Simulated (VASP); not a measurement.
# BaCa4Al5O13 (a cell with a defect) in VASP: notebook

Runs on BaCa4Al5O13 (a cell with a defect). Level: PBE. Tasks: single point.

Program: VASP 6.6.1. These are calculated values, not measurements. Logs are shortened: lines on timing, memory, paths and dates and some standing lists are left out, and cuts for length are marked.

## Step 1: The structure

The cell holds a defect, 23 atoms: a = 7.673 Å, b = 7.673 Å, c = 7.673 Å, α = 109.47°, β = 109.47°, γ = 109.47°.

## Step 2: Single point, PBE (Al vacancy, charge -3, ions relaxed)

The input, INCAR:

```
SYSTEM = Ca4Al5O13
PREC     = Accurate       ! precision mode
ENCUT    = 520            ! plane-wave cutoff, eV
EDIFF    = 1E-7           ! SCF threshold, eV
ISMEAR   = -1             ! smearing method
SIGMA    = 0.01           ! smearing width, eV
LREAL    = Auto         
LASPH    = .TRUE.         ! aspherical terms in the spheres
NELM     = 100            ! most SCF steps
ALGO     = Fast           ! electronic algorithm
ISIF     = 2              ! what is computed and relaxed
LWAVE    = .FALSE.        ! write WAVECAR
LCHARG   = .FALSE.        ! write CHGCAR
GGA      = PE             ! functional
NBANDS   = 84             ! bands
NELECT   = 136.0
```

The input, KPOINTS:

```
regular mesh
0
G
  3 3 3
  0 0 0
```

The input, POSCAR:

```
Ca4Al5O13
1.0
   -4.4300000000      4.4300000000      4.4300000000
    4.4300000000     -4.4300000000      4.4300000000
    4.4300000000      4.4300000000     -4.4300000000
Ca Al O
4 5 13
Direct
    0.0874665614      0.0556637337      0.3639313529
    0.9125334386      0.2764647915     -0.0318028277
    0.3082676192      0.0318028277      0.9443362663
   -0.3082676192      0.6360686471     -0.2764647915
    0.7700870774      0.5102725846      0.2419114004
    0.5000000000      0.7500000000      0.2500000000
    0.2299129226      0.4718243230      0.7401855072
    0.2683611842      0.7580885996      0.5281756770
    0.7316388158      0.2598144928      0.4897274154
    0.0000000000      0.0000000000      0.0000000000
    0.3686596951      0.3965771908      0.6196126730
    0.6313403049      0.2509529778      0.0279174957
    0.7237531531      0.7255627787      0.2407896583
    0.2762468469      0.5170365053      0.0018096256
    0.7160476616      0.4656588699      0.4344495263
    0.0312093436      0.5655504737      0.2815981353
    0.2839523384      0.7184018647      0.7496112083
   -0.0312093436      0.2503887917      0.5343411301
    0.5152268796     -0.0018096256      0.2744372213
    0.4847731204      0.7592103417      0.4829634947
    0.2230354821     -0.0279174957      0.6034228092
    0.7769645179      0.3803873270      0.7490470222
```

Potentials or basis: VASP PAW PBE potentials, release 64 (Ca_sv, Al, O).

The run is started by

```bash
$ cat potpaw_PBE.64/Ca_sv/POTCAR potpaw_PBE.64/Al/POTCAR potpaw_PBE.64/O/POTCAR > POTCAR
$ mpirun -np 1 vasp_std > vasp.out
```

OUTCAR:

```text
SYSTEM = Ca4Al5O13
   PREC = Accurate
   ENCUT = 520
   EDIFF = 1E-7
   ISMEAR = -1
   LREAL = Auto
   LASPH = .TRUE.
   NELM = 100
   ISIF = 2
   GGA = PE
   NELECT = 136.0

 ion  position               nearest neighbor table
   1  0.087  0.056  0.364-  21 2.20  18 2.27  11 2.31  10 2.49   7 3.02
   2  0.913  0.276  0.968-  22 2.20  16 2.27  12 2.31  10 2.49   5 3.02
   3  0.308  0.032  0.944-  12 2.20  17 2.27  21 2.31  10 2.49   8 3.02
   4  0.692  0.636  0.724-  11 2.20  15 2.27  22 2.31  10 2.49   9 3.02
   5  0.770  0.510  0.242-  12 1.74  15 1.77  16 1.80  13 1.80   2 3.02   8 3.13   9 3.13   6 3.20

   6  0.500  0.750  0.250-  20 1.81  14 1.81  19 1.81  13 1.81   5 3.20   8 3.20   9 3.20   7 3.20

   7  0.230  0.472  0.740-  11 1.74  17 1.77  18 1.80  14 1.80   1 3.02   9 3.13   8 3.13   6 3.20

   8  0.268  0.758  0.528-  21 1.74  16 1.77  17 1.80  20 1.80   3 3.02   5 3.13   7 3.13   6 3.20

   9  0.732  0.260  0.490-  22 1.74  18 1.77  15 1.80  19 1.80   4 3.02   5 3.13   7 3.13   6 3.20

  10  0.000  0.000  0.000-   2 2.49   4 2.49   1 2.49   3 2.49
  11  0.369  0.397  0.620-   7 1.74   4 2.20   1 2.31
  12  0.631  0.251  0.028-   5 1.74   3 2.20   2 2.31
  13  0.724  0.726  0.241-   5 1.80   6 1.81
  14  0.276  0.517  0.002-   7 1.80   6 1.81
  15  0.716  0.466  0.434-   5 1.77   9 1.80   4 2.27
  16  0.031  0.566  0.282-   8 1.77   5 1.80   2 2.27
  17  0.284  0.718  0.750-   7 1.77   8 1.80   3 2.27
  18  0.969  0.250  0.534-   9 1.77   7 1.80   1 2.27
  19  0.515  0.998  0.274-   9 1.80   6 1.81
  20  0.485  0.759  0.483-   8 1.80   6 1.81
  21  0.223  0.972  0.603-   8 1.74   1 2.20   3 2.31
  22  0.777  0.380  0.749-   9 1.74   2 2.20   4 2.31

  LATTYP: Found a body centered cubic cell.
 ALAT       =     8.8600000000

  Lattice vectors:

 A1 = (  -4.4300000000,   4.4300000000,   4.4300000000)
 A2 = (   4.4300000000,  -4.4300000000,   4.4300000000)
 A3 = (   4.4300000000,   4.4300000000,  -4.4300000000)

Analysis of symmetry for initial positions (statically):
=====================================================================
 Subroutine PRICEL returns:
 Original cell was already a primitive cell.

 Routine SETGRP: Setting up the symmetry group for a
 body centered cubic supercell.

 Subroutine GETGRP returns: Found  4 space group operations
 (whereof  4 operations were pure point group operations)
 out of a pool of 48 trial point group operations.

The static configuration has the point symmetry S_4 .

Analysis of symmetry for dynamics (positions and initial velocities):
=====================================================================
 Subroutine PRICEL returns:
 Original cell was already a primitive cell.

 Routine SETGRP: Setting up the symmetry group for a
 body centered cubic supercell.

 Subroutine GETGRP returns: Found  4 space group operations
 (whereof  4 operations were pure point group operations)
 out of a pool of 48 trial point group operations.

The dynamic configuration has the point symmetry S_4 .

 Subroutine INISYM returns: Found  4 space group operations
 (whereof  4 operations are pure point group operations),
 and found     1 'primitive' translations

----------------------------------------------------------------------------------------

                                     Primitive cell

  volume of cell :     347.7532

  direct lattice vectors                    reciprocal lattice vectors
    -4.430000000  4.430000000  4.430000000     0.000000000  0.112866817  0.112866817
     4.430000000 -4.430000000  4.430000000     0.112866817  0.000000000  0.112866817
     4.430000000  4.430000000 -4.430000000     0.112866817  0.112866817  0.000000000

  length of vectors
     7.672985078  7.672985078  7.672985078     0.159617784  0.159617784  0.159617784

  position of ions in fractional coordinates (direct lattice)
     0.087466561  0.055663734  0.363931353
     0.912533439  0.276464791  0.968197172
     0.308267619  0.031802828  0.944336266
     0.691732381  0.636068647  0.723535209
     0.770087077  0.510272585  0.241911400
     0.500000000  0.750000000  0.250000000
[... 14 lines left out ...]
     0.223035482  0.972082504  0.603422809
     0.776964518  0.380387327  0.749047022

  ion indices of the primitive-cell ions
   primitive index   ion index
                 1           1
                 2           2
                 3           3
                 4           4
                 5           5
                 6           6
[... 14 lines left out ...]
                21          21
                22          22

----------------------------------------------------------------------------------------

 KPOINTS: regular mesh

Automatic generation of k-mesh.
 Grid dimensions read from file:
 generate k-points for:    3    3    3

 Generating k-lattice:

  Cartesian coordinates                     Fractional coordinates (reciprocal lattice)
     0.000000000  0.037622272  0.037622272     0.333333333  0.000000000  0.000000000
     0.037622272  0.000000000  0.037622272     0.000000000  0.333333333  0.000000000
     0.037622272  0.037622272  0.000000000     0.000000000  0.000000000  0.333333333

  Length of vectors
     0.053205928  0.053205928  0.053205928

  Shift w.r.t. Gamma in fractional coordinates (k-lattice)
     0.000000000  0.000000000  0.000000000

 Subroutine IBZKPT returns following result:
 ===========================================

 Found      6 irreducible k-points:

 Following reciprocal coordinates:
            Coordinates               Weight
  0.000000  0.000000  0.000000      1.000000
  0.333333  0.000000  0.000000      4.000000
  0.000000  0.333333  0.000000      8.000000
  0.333333  0.333333  0.000000      8.000000
 -0.333333  0.333333  0.333333      2.000000
  0.333333 -0.333333  0.333333      4.000000
   k-points           NKPTS =      6   k-points in BZ     NKDIM =      6   number of bands    NBANDS=     84
   number of dos      NEDOS =    301   number of ions     NIONS =     22
   total plane-waves  NPLWV = 216000
   dimension x,y,z NGX =    60 NGY =   60 NGZ =   60
   dimension x,y,z NGXF=   120 NGYF=  120 NGZF=  120
   ions per type =               4   5  13
   NGX,Y,Z   is equivalent  to a cutoff of  13.00, 13.00, 13.00 a.u.
   NGXF,Y,Z  is equivalent  to a cutoff of  26.00, 26.00, 26.00 a.u.
 SYSTEM =  Ca4Al5O13
   PREC   = accura    normal or accurate (medium, high low for compatibility)
   ISTART =      0    job   : 0-new  1-cont  2-samecut
   ICHARG =      2    charge: 1-file 2-atom 10-const
   ISPIN  =      1    spin polarized calculation?
   LNONCOLLINEAR =      F non collinear calculations
   LSORBIT =      F    spin-orbit coupling
   LASPH  =      T    aspherical Exc in radial PAW
   ENCUT  =  520.0 eV  38.22 Ry    6.18 a.u.  14.27 14.27 14.27*2*pi/ulx,y,z
   NELM   =    100;   NELMIN=  2; NELMDL= -5     # of ELM steps
   EDIFF  = 0.1E-06   stopping-criterion for ELM
   LREAL  =      T    real-space projection
   EDIFFG = 0.1E-05   stopping-criterion for IOM
   NSW    =      0    number of steps for IOM
   IBRION =     -1    ionic relax: 0-MD 1-quasi-New 2-CG
   NFREE  =      0    steps in history (QN), initial steepest desc. (CG)
   ISIF   =      2    stress and relaxation
   ISYM   =      2    0-nonsym 1-usesym 2-fastsym
   POTIM  = 0.5000    time-step for ionic-motion
   TEBEG  =    0.0;   TEEND  =   0.0 temperature during run
   PSTRESS=    0.0 pullay stress
   NELECT =     136.0000    total number of electrons
   NUPDOWN=      -1.0000    fix difference up-down
   EMIN   =  10.00;   EMAX   =-10.00  energy-range for DOS
   EFERMI =   0.00;   METHOD = LEGACY
   ISMEAR =    -1;   SIGMA  =   0.01  broadening in eV -4-tet -1-fermi 0-gaus
   EFERMI_NEDOS =   21; number of points for ismear=-14 and -15
   IALGO  =     68    algorithm
   IMIX   =      4    mixing-type and parameters
     AMIX     =   0.40;   BMIX     =  1.00
     AMIX_MAG =   1.60;   BMIX_MAG =  1.00
  volume/ion in A,a.u.               =      15.81       106.67
  Fermi-wavevector in a.u.,A,eV,Ry     =   1.197193  2.262366 19.500829  1.433270
  Thomas-Fermi vector in A             =   2.333114
   LORBIT       =      0    0 simple, 1 ext, 2 COOP (PROOUT), +10 PAW based schemes
   GGA     = PE    functional components
   LHFCALC =     F    Hartree Fock is set to
   AEXX    =    0.0000 exact exchange contribution
   IVDW    =     0    specifies the selected vdW correction
   LEPSILON=     F    determine dielectric tensor
   LRPA    =     F    only Hartree local field effects (RPA)
 non-spin polarized calculation
 RMM-DIIS sequential band-by-band and
  energy-cutoff  :      520.00
  volume of cell :      347.75
 maximum number of plane-waves:      9405
 NGX is ok and might be reduce to    60
   NGX = 29   NGY = 29   NGZ = 29

 number of electron     135.9999970 magnetization

 Free energy of the ion-electron system (eV)
  ---------------------------------------------------
  ext. energy  EPLUGINS =         0.00000000
  ---------------------------------------------------
  free energy    TOTEN  =      -145.07439301 eV

  energy without entropy =     -145.07439301  energy(sigma->0) =     -145.07439301

 E-fermi :   1.8560     XC(G=0):  -8.9184

 val. band max:        1.5463310803   @ k =   0.0000   0.0000   0.0000
 cond. band min:       4.1974850905   @ k =   0.0000   0.0000   0.0000
 fundamental gap:      2.6511540102
 Fermi energy:         1.8559640428

 k-point     1 :       0.0000    0.0000    0.0000
  band No.  band energies     occupation
      1     -37.1488      2.00000
      2     -37.1431      2.00000
      3     -37.1431      2.00000
      4     -37.1419      2.00000
      5     -18.5019      2.00000
      6     -18.4975      2.00000
[... 72 lines left out ...]
     79       8.0633      0.00000
     80       8.1424      0.00000

 k-point     2 :       0.3333    0.0000    0.0000
  band No.  band energies     occupation
      1     -37.1476      2.00000
      2     -37.1442      2.00000
      3     -37.1434      2.00000
      4     -37.1416      2.00000
      5     -18.5298      2.00000
      6     -18.5072      2.00000
[... 324 lines left out ...]
 k-point     6 :       0.3333   -0.3333    0.3333
  band No.  band energies     occupation
      1     -37.1465      2.00000
      2     -37.1448      2.00000
      3     -37.1432      2.00000
      4     -37.1424      2.00000
      5     -18.5493      2.00000
      6     -18.4810      2.00000
[... 72 lines left out ...]
     79       7.9028      0.00000
     80       8.0589      0.00000
 [bands above 80 left out]

------------------------ aborting loop because EDIFF is reached ----------------------------------------

  FORCE on cell =-STRESS in cart. coord.  units (eV):
  Direction    XX          YY          ZZ          XY          YZ          ZX
  --------------------------------------------------------------------------------------
  -------------------------------------------------------------------------------------
  Total       10.9454022     13.2133449     13.2133449      0.0000000     -0.0000000      0.0000000
  in kB       50.4279296     60.8768516     60.8768516      0.0000000     -0.0000000      0.0000000
  external PRESSURE =      57.3938776 kB  Pullay stress =       0.0000000 kB

 VOLUME and BASIS-vectors are now :
 -----------------------------------------------------------------------------
  energy-cutoff  :      520.00
  volume of cell :      347.75
      direct lattice vectors                 reciprocal lattice vectors
    -4.430000000  4.430000000  4.430000000     0.000000000  0.112866817  0.112866817
     4.430000000 -4.430000000  4.430000000     0.112866817  0.000000000  0.112866817
     4.430000000  4.430000000 -4.430000000     0.112866817  0.112866817  0.000000000

 POSITION                                       TOTAL-FORCE (eV/Angst)
 -----------------------------------------------------------------------------------
      1.47133      1.75310     -0.97815        -0.043099     -0.036899      0.003170
      1.47133      7.10690      0.97815        -0.043099      0.036899     -0.003170
      2.95867      5.40815     -2.67690         0.043099     -0.003170     -0.036899
      2.95867      3.45185      2.67690         0.043099      0.003170      0.036899
     -0.07931      2.22265      4.60033         0.026106     -0.009921      0.022968
      2.21500      0.00000      4.43000        -0.000000      0.000000     -0.000000
[... 14 lines left out ...]
      5.99144     -0.64512      2.62121         0.005979      0.008323     -0.003612
      1.56144      5.07512      1.80879         0.005979     -0.008323      0.003612
 -----------------------------------------------------------------------------------
    total drift:                                0.000008      0.000010      0.000008

  FREE ENERGIE OF THE ION-ELECTRON SYSTEM (eV)
  ---------------------------------------------------
  free  energy   TOTEN  =      -145.0743930078 eV

  energy  without entropy=     -145.0743930078  energy(sigma->0) =     -145.07439301
```

Wall time 13 min (1 thread of Intel Xeon 6975P-C (Granite Rapids), shared host); peak memory 0.53 GiB.

What came out:

```yaml
Free_energy: -145.0744 eV
Largest_force: 0.057 eV/Å
Band_gap_on_the_k_mesh: 2.65 eV, direct
```

Forces in eV/Å, atoms in the order of the input:
```
Ca  -0.043 -0.037  0.003
Ca  -0.043  0.037 -0.003
Ca   0.043 -0.003 -0.037
Ca   0.043  0.003  0.037
Al   0.026 -0.010  0.023
Al   0.000  0.000  0.000
Al   0.026  0.010 -0.023
Al  -0.026  0.023  0.010
Al  -0.026 -0.023 -0.010
O    0.000  0.000  0.000
O   -0.006 -0.004 -0.008
O   -0.006  0.004  0.008
O   -0.005  0.002 -0.015
O   -0.005 -0.002  0.015
O   -0.030 -0.004  0.018
O    0.030  0.018  0.004
O   -0.030  0.004 -0.018
O    0.030 -0.018 -0.004
O    0.005  0.015  0.002
O    0.005 -0.015 -0.002
O    0.006  0.008 -0.004
O    0.006 -0.008  0.004
```

Caveat: the cell carries a net charge on a neutralising background, which shifts energy and pressure; the cell is charged against a uniform background, so pressure and absolute levels hang on convention.

## Step 3: Single point, PBE

The input, INCAR:

```
PREC = Accurate ; ENCUT = 520
EDIFF = 1E-6 ; ISMEAR = -1
SIGMA = 0.01 ; LREAL = Auto
LASPH = True ; NELM = 100
ALGO = Fast ; ISIF = 2
LWAVE = False ; LCHARG = True
GGA = PE ; LELF = True
LVHAR = True ; NELECT = 144.0
NBANDS = 88
```

The input, KPOINTS:

```
Automatic mesh
0
Gamma
  3 3 3
```

The input, POSCAR:

```
BaCa4Al5O13
1.0
   -4.4300000000      4.4300000000      4.4300000000
    4.4300000000     -4.4300000000      4.4300000000
    4.4300000000      4.4300000000     -4.4300000000
Ca Ba Al O
4 1 5 13
Direct
    0.3027368910      0.2812075499      0.2802157927
    0.6972631090     -0.0225210983     -0.0215293411
   -0.0009917572      0.0215293411      0.7187924501
    0.0009917572      0.7197842073      0.0225210983
    0.5000000000      0.2500000000      0.7500000000
    0.7156656511      0.4855629511      0.2985203470
    0.5000000000      0.7500000000      0.2500000000
    0.2843343489      0.5828546959      0.7698973001
    0.1870426042      0.7014796530      0.4171453041
    0.8129573958      0.2301026999      0.5144370489
    0.0000000000      0.0000000000      0.0000000000
    0.5452469910      0.6204968902      0.8385998291
    0.4547530090      0.2933528380      0.0752498992
    0.7391607918      0.7394666763      0.3814339684
    0.2608392082      0.6422731767      0.0003058845
    0.7327269426      0.4222291296      0.5091427681
   -0.0869136385      0.4908572319      0.2235841745
    0.2672730574      0.7764158255      0.6895021870
    0.0869136385      0.3104978130      0.5777708704
    0.6419672922     -0.0003058845      0.2605333237
    0.3580327078      0.6185660316      0.3577268233
    0.2181029388     -0.0752498992      0.3795031098
    0.7818970612      0.1614001709      0.7066471620
```

Potentials or basis: VASP PAW PBE potentials, release 64 (Ca_sv, Ba_sv, Al, O).

The run is started by

```bash
$ cat potpaw_PBE.64/Ca_sv/POTCAR potpaw_PBE.64/Ba_sv/POTCAR potpaw_PBE.64/Al/POTCAR potpaw_PBE.64/O/POTCAR > POTCAR
$ mpirun -np 1 vasp_std > vasp.out
```

It took 7.4 min on 1 thread of Intel Xeon 6975P-C (Granite Rapids), shared host; peak memory 0.54 GiB.

Results (log left out):

```
Free energy            : -153.6684 eV
Largest force          : 0.111 eV/Å
Band gap on the k mesh : 3.32 eV, direct
```

Forces on the atoms (eV/Å):
```
Ca   0.016  0.027 -0.010
Ca   0.016 -0.027  0.010
Ca  -0.016  0.010  0.027
Ca  -0.016 -0.010 -0.027
Ba   0.000  0.000  0.000
Al   0.021 -0.012 -0.001
Al   0.000  0.000  0.000
Al   0.021  0.012  0.001
Al  -0.021 -0.001  0.012
Al  -0.021  0.001 -0.012
O    0.000  0.000  0.000
O    0.064 -0.066  0.062
O    0.064  0.066 -0.062
O   -0.018  0.000 -0.007
O   -0.018  0.000  0.007
O   -0.007  0.010  0.025
O    0.007  0.025 -0.010
O   -0.007 -0.010 -0.025
O    0.007 -0.025  0.010
O    0.018  0.007  0.000
O    0.018 -0.007  0.000
O   -0.064 -0.062 -0.066
O   -0.064  0.062  0.066
```

Levels at points of the mesh, in eV from the valence-band top:
```csv
k point,band 69,band 70,band 71,band 72,band 73,band 74,band 75,band 76
"(0.00, 0.00, 0.00)",-0.30,-0.30,-0.23,0.00,3.32,4.29,5.29,5.71
```

Caveat: the cell carries a net charge on a neutralising background, which shifts energy and pressure; the cell is charged against a uniform background, so pressure and absolute levels hang on convention; spin-orbit coupling is left out, which moves the levels of the heavy elements.
